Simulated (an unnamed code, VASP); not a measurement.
**Cross-check of ZnO between VASP and the unnamed code**

One calculation is typed for both programs; each brings its own data sets. How far apart do they land? The cell is taken from a series of runs on this material, whose earlier steps may have relaxed, scaled, displaced or heated it; both programs get it as it stands.

Calculated with the unnamed code; plane waves, with VASP 6.6.1 beside it; PBEsol.

### 1. Starting point

It takes space group P4_2/mnm (No. 136, tetragonal). The conventional cell has a = 5.515 Å, b = 5.515 Å, c = 3.242 Å, α = 90.00°, β = 90.00°, γ = 90.00°. Nearest to Zn lie 4 O at 1.94 to 2.01 Å. Nearest to O lie 4 Zn at 1.94 to 2.01 Å. Farther neighbours and most contacts between anions are not listed.

### 2. The unnamed code: relaxation of cell and atoms, PBEsol, pair 1

The unnamed code runs on its PAW soft_1 files.

The relaxed volume is the usual yardstick between codes: in a stiff, nearly cubic crystal its relative difference is about their pressure difference at one cell divided by the bulk modulus.

The input, input.yaml:

```yaml
crystal:
  lattice:
    - [5.5150930765, 0.0, 0.0]
    - [0.0, 5.5150930765, 0.0]
    - [0.0, 0.0, 3.2419469958]
  atoms:
    - { symbol: Zn, position: [0.1820363828, 0.1820363828, 0.5] }
    - { symbol: Zn, position: [0.8179636172, 0.8179636172, 0.5] }
    - { symbol: Zn, position: [0.6820363828, 0.3179636172, 0.0] }
    - { symbol: Zn, position: [0.3179636172, 0.6820363828, 0.0] }
    - { symbol: O, position: [0.8180455459, 0.1819544541, 0.5] }
    - { symbol: O, position: [0.1819544541, 0.8180455459, 0.5] }
    - { symbol: O, position: [0.6819544541, 0.6819544541, 0.0] }
    - { symbol: O, position: [0.3180455459, 0.3180455459, 0.0] }
kpoints:
  mp_grid: { grid: [4, 4, 8] }
hamiltonian:
  xc: pbesol
  pseudopotentials: { kind: paw, paw: { folder: soft_1 }, xc_functional: pbe }
scf:
  occupations: { method: fixed }
output:
  forces: true
  stress: true
  eigenvalues: true
basis:
  ecutwfc: 600.0
relax:
  adjacent_minimum: "off"
  f_tol: 0.001
  max_steps: 60
  cell: { stress_tol: 0.01 }
```

Run with:

```
> dft run input.yaml --threads 4 --pin off --max-ram 16384MiB --backend cpu --events-out ev --progress --plain --runs-dir out
```

Numbers of over 12 decimals in the logs are rounded to 6 here.

The log of the run:

```text
Engine: dft, aarch64-unknown-linux-gnu
Pseudopotentials: kind: paw
Pseudopotential: Zn, paw, valence charge 12, recommended cutoff 420 eV (normal), soft_1/Zn.paw
Pseudopotential: O, paw, valence charge 6, recommended cutoff 420 eV (normal), soft_1/O.paw
Functional definition: PBEsol
  exchange = pbesol_x
  correlation = pbesol_c
Crystal: 8 atoms, lattice volume = 98.608 Å³
Basis set: ecut = 600 eV, 3293 PW (Γ), exchange–correlation on 90×90×54 points (8 copies of the dense FFT grid, shifted against one another)
Bands: 44, of which v1, the nominal top of the filled ones, is band 36 counted from 1 (35 counted from 0)
Symmetry: 16 space group operations
Space group: P42/mnm (ITA 136), of the structure as read, at distance tolerance 4.6e-5 Å
k-points: 30 of 128
Non-local potential: Zn, projectors of the file, l = 0: 2, l = 1: 2, l = 2: 3, l = 3: 1
Non-local potential: O, projectors of the file, l = 0: 2, l = 1: 2, l = 2: 1
PAW form: soft (Blöchl's): semilocal exchange-correlation on the pseudo side does not see the compensation charge
PAW frozen core: Zn, regenerated for the run's functional, and the local potential with it (the file was generated under x = pbe(κ = 0.804, μ = 0.219515), c = pbe(β = 0.066725))
PAW frozen core: O, regenerated for the run's functional, and the local potential with it (the file was generated under x = pbe(κ = 0.804, μ = 0.219515), c = pbe(β = 0.066725))
PAW one-centre angular grid: Zn, 590 points (default); XC on 64 Gauss nodes
PAW one-centre angular grid: O, 110 points (default); XC on 64 Gauss nodes
Initial density: superposition of atomic densities (chi_scale 0.1, normalization cell, long waves kept (reshape's long-wave potential 0.00 eV rms))
Initial wavefunctions: pseudopotential atomic-orbital guess
Functional: x = pbesol(κ = 0.804, μ = 0.123457), c = pbesol(β = 0.046)
SCF iter   1: F=—  HF=-15370.196568 eV  |F-HF|=—  |Δ(HF+E_count)|=         —  Δρ=1.09e-1  dr2=6.22e0  ethr=3.10e-3  ⟨swp⟩=4.7  Hψ=5290  notcnv=0  defer=169
preconditioner: auto → Resta (q_TF=auto, 2.589 Å⁻¹)  ε∞=6.3  [insulator: Δε(μ)=1.186 eV  Ē_g=13.746 eV  n_scr=38 (ndim 8)  ℏωp=31.7 eV  f_vac=0.004  ε∞_Penn≈6.3]
SCF iter   2: F=—  HF=-15368.554868 eV  |F-HF|=—  |Δ(HF+E_count)|=    1.64e0  Δρ=2.29e-2  dr2=4.92e-1  ethr=3.10e-3  ⟨swp⟩=2.9  Hψ=2731  notcnv=0  defer=160
SCF iter   3: F=—  HF=-15368.311599 eV  |F-HF|=—  |Δ(HF+E_count)|=   2.43e-1  Δρ=1.84e-2  dr2=2.80e-1  ethr=6.84e-4  ⟨swp⟩=2.0  Hψ=2597  notcnv=0  defer=162
SCF iter   4: F=—  HF=-15368.289389 eV  |F-HF|=—  |Δ(HF+E_count)|=   2.22e-2  Δρ=8.39e-3  dr2=3.45e-2  ethr=3.88e-4  ⟨swp⟩=2.0  Hψ=2259  notcnv=0  defer=176
SCF iter   5: F=—  HF=-15368.317350 eV  |F-HF|=—  |Δ(HF+E_count)|=   2.80e-2  Δρ=4.05e-3  dr2=1.56e-2  ethr=4.80e-5  ⟨swp⟩=2.8  Hψ=2624  notcnv=0  defer=177
SCF iter   6: F=—  HF=-15368.313763 eV  |F-HF|=—  |Δ(HF+E_count)|=   3.59e-3  Δρ=1.54e-3  dr2=1.34e-3  ethr=2.16e-5  ⟨swp⟩=2.1  Hψ=2237  notcnv=0  defer=177
SCF iter   7: F=—  HF=-15368.314499 eV  |F-HF|=—  |Δ(HF+E_count)|=   7.36e-4  Δρ=3.96e-4  dr2=8.68e-5  ethr=1.86e-6  ⟨swp⟩=2.0  Hψ=2259  notcnv=0  defer=177
SCF iter   8: F=—  HF=-15368.314559 eV  |F-HF|=—  |Δ(HF+E_count)|=   6.02e-5  Δρ=5.41e-5  dr2=4.07e-6  ethr=1.21e-7  ⟨swp⟩=2.0  Hψ=2193  notcnv=0  defer=155
SCF iter   9: F=—  HF=-15368.314564 eV  |F-HF|=—  |Δ(HF+E_count)|=   5.02e-6  Δρ=1.49e-5  dr2=2.47e-7  ethr=5.65e-9  ⟨swp⟩=2.0  Hψ=2187  notcnv=0  defer=171
SCF iter  10: F=-15368.314564 eV  HF=-15368.314564 eV  |F-HF|=2.95e-9  |Δ(HF+E_count)|=   9.41e-8  Δρ=3.06e-6  dr2=1.51e-8  ethr=1.39e-10  ⟨swp⟩=11.1  Hψ=6982  notcnv=0
SCF 1 converged in 10 iterations: F = -15368.314564 eV  dr2 = 1.51e-8
  greatest PAW one-centre occupation: 0.987 electrons in one spin orbital (limit 2), on the Zn atom at site 3 (counted from 0), in its partial waves of l = 2
relax step   1: F+E_penalty+E_count = -15368.31456418 eV  Δ(F+E_penalty+E_count) = +0.000e0 eV  max|allowed force component| = 4.745e-3 eV/Å  Δτ_max = 0.0000 Å  P = +0.027 GPa  Ω = 98.608 Å³  (10 SCF iters, dr2 threshold 1.00e-7 eV, accepted)
[...]
relax step   2: F+E_penalty+E_count = -15368.31456958 eV  Δ(F+E_penalty+E_count) = -5.397e-6 eV  max|allowed force component| = 3.820e-3 eV/Å  Δτ_max = 0.0002 Å  P = +0.013 GPa  Ω = 98.621 Å³  energy of the carried Pulay correction = -2.437e-6 eV  (4 SCF iters, dr2 threshold 3.66e-9 eV, accepted)
[...]
relax step   3: F+E_penalty+E_count = -15368.31457689 eV  Δ(F+E_penalty+E_count) = -7.313e-6 eV  max|allowed force component| = 9.691e-4 eV/Å  Δτ_max = 0.0008 Å  P = +0.001 GPa  Ω = 98.641 Å³  energy of the carried Pulay correction = -6.145e-6 eV  (6 SCF iters, dr2 threshold 1.67e-9 eV, accepted)
[...]
relax step   4: F+E_penalty+E_count = -15368.31458192 eV  Δ(F+E_penalty+E_count) = -5.032e-6 eV  max|allowed force component| = 9.691e-4 eV/Å  Δτ_max = 0.0000 Å  P = +0.001 GPa  Ω = 98.641 Å³  stress off target by 4.52e-3 GPa  SCF on the basis re-selected at this cell (its energy is not comparable with the rows above)  (6 SCF iters)
basis re-selected at this cell: Δ(F+E_penalty+E_count) = -5.032e-6 eV, ΔP = -0.000 GPa vs the last step (what re-selecting the basis moved, of the pressure what is left beyond the Pulay correction that the steps carried, after the strain that the cell walked since its last selection, with what the two solves' SCF thresholds leave and, on support functions, any second-order correction that the steps lacked; it is no m [...]
SCF converged after 6 iterations
Free energy (F): -15368.314582 eV
Harris-Foulkes:  -15368.314582 eV  (|F-HF|=0.00e0)
Internal energy: -15368.314582 eV  (E = F + TS)
E sigma→0 (E₀):  -15368.314582 eV
Fermi energy:    6.676222 eV
--- Per-component energies (eV) ---
  E_band       = 84.372748
  E_kinetic    = 1257.552093
  E_local      = -9185.427876  (includes V_loc(G=0)·N_el)
  E_nonlocal   = 3519.861923
  E_hartree    = 3463.304142
  E_xc         = -589.935209
  E_vxc        = -563.362702  (∫ρ·V_xc dr)
  E_paw        = -8079.643535  (= ΣΔE_a)
  E_vpaw       = -1870.859697  (= ΣTr[D̂ρ^β])
  E_aug_tail   = 0.000833  (compensation charges beyond the density's cutoff)
  E_ewald      = -5757.357528
  E_core_change = 3.330575  (= ΣΔE_core)
  E_smearing   = -0.000000  (= −TS)
  E_closure    = 0.000000  (closes the sum)
  Σ components = -15368.314582   (vs F -15368.314582, Δ=0.00e0)
--- Forces (eV/Å), atoms counted from 1 ---
  atom   1  Zn     0.00022519     0.00022519     0.00000000
  atom   2  Zn    -0.00022519    -0.00022519    -0.00000000
  atom   3  Zn     0.00022519    -0.00022519    -0.00000000
  atom   4  Zn    -0.00022519     0.00022519     0.00000000
  atom   5  O     -0.00096905     0.00096905     0.00000000
  atom   6  O      0.00096905    -0.00096905    -0.00000000
  atom   7  O      0.00096905     0.00096905    -0.00000000
  atom   8  O     -0.00096905    -0.00096905     0.00000000
  max |Σ_I F_I| component: 5.53e-18 eV/Å
--- Stress (GPa, compression-positive) ---
        0.003692       0.000000       0.000000
        0.000000       0.003692       0.000000
        0.000000       0.000000      -0.004515
  P = ⅓ Tr σ = 0.0010 GPa (0.010 kbar)
--- Band table (eV; the first three rows and the last of 30) ---
  k-point 0: bands = [... 32 lower, 6.1801, 6.4722, 6.4722, 6.6762, 7.3769, 11.8850, 11.8850, 13.4881, ... 4 higher]
  k-point 1: bands = [... 32 lower, 5.9754, 6.1076, 6.3690, 6.3690, 8.2341, 12.3239, 12.3239, 13.9075, ... 4 higher]
  k-point 2: bands = [... 32 lower, 5.2386, 5.8731, 6.0682, 6.0682, 9.5039, 13.3161, 13.3161, 14.0027, ... 4 higher]
  k-point 29: bands = [... 32 lower, 5.2612, 5.2612, 5.3088, 5.3088, 12.0589, 12.0589, 12.5421, 12.5421, ... 4 higher]
--- Relaxed structure (3 steps of the walk, 3 accepted, 1 SCFs on fresh bases) ---
  F+E_penalty+E_count = -15368.31458192 eV   max|allowed force component| = 9.691e-4 eV/Å   (the final SCF, on the basis selected at the relaxed cell)
  cell:  # Å, volume = 98.6410 Å³
    - [5.517157, 0, 0]
    - [0, 5.517157, 0]
    - [0, 0, 3.240609]
  atoms:
    - { symbol: Zn, position: [0.181938, 0.181938, 0.5] }
    - { symbol: Zn, position: [0.818062, 0.818062, 0.5] }
    - { symbol: Zn, position: [0.681938, 0.318062, 0] }
    - { symbol: Zn, position: [0.318062, 0.681938, 0] }
    - { symbol: O, position: [0.818154, 0.181846, 0.5] }
    - { symbol: O, position: [0.181846, 0.818154, 0.5] }
    - { symbol: O, position: [0.681846, 0.681846, 0] }
    - { symbol: O, position: [0.318154, 0.318154, 0] }
```

Elapsed: 13 s, on 4 threads of Arm Neoverse V2, shared host; peak memory 0.59 GiB.

(Continued in part 2 of 2.)

[Lines on the potential files, build, host, timing and source positions are cut from VASP's logs without a mark.]

[Logs are printed without paths, hosts, clocks, repeated set-up lines and the standing remarks that a program may print on its own settings, such as how far it seeks lower states.]

[Hosts, paths, dates, database ids (printed as entryN), source tags and the programs' standing remarks are cut or masked in the printed files.]

[VASP runs that did not converge can be left out without a line of their own.]
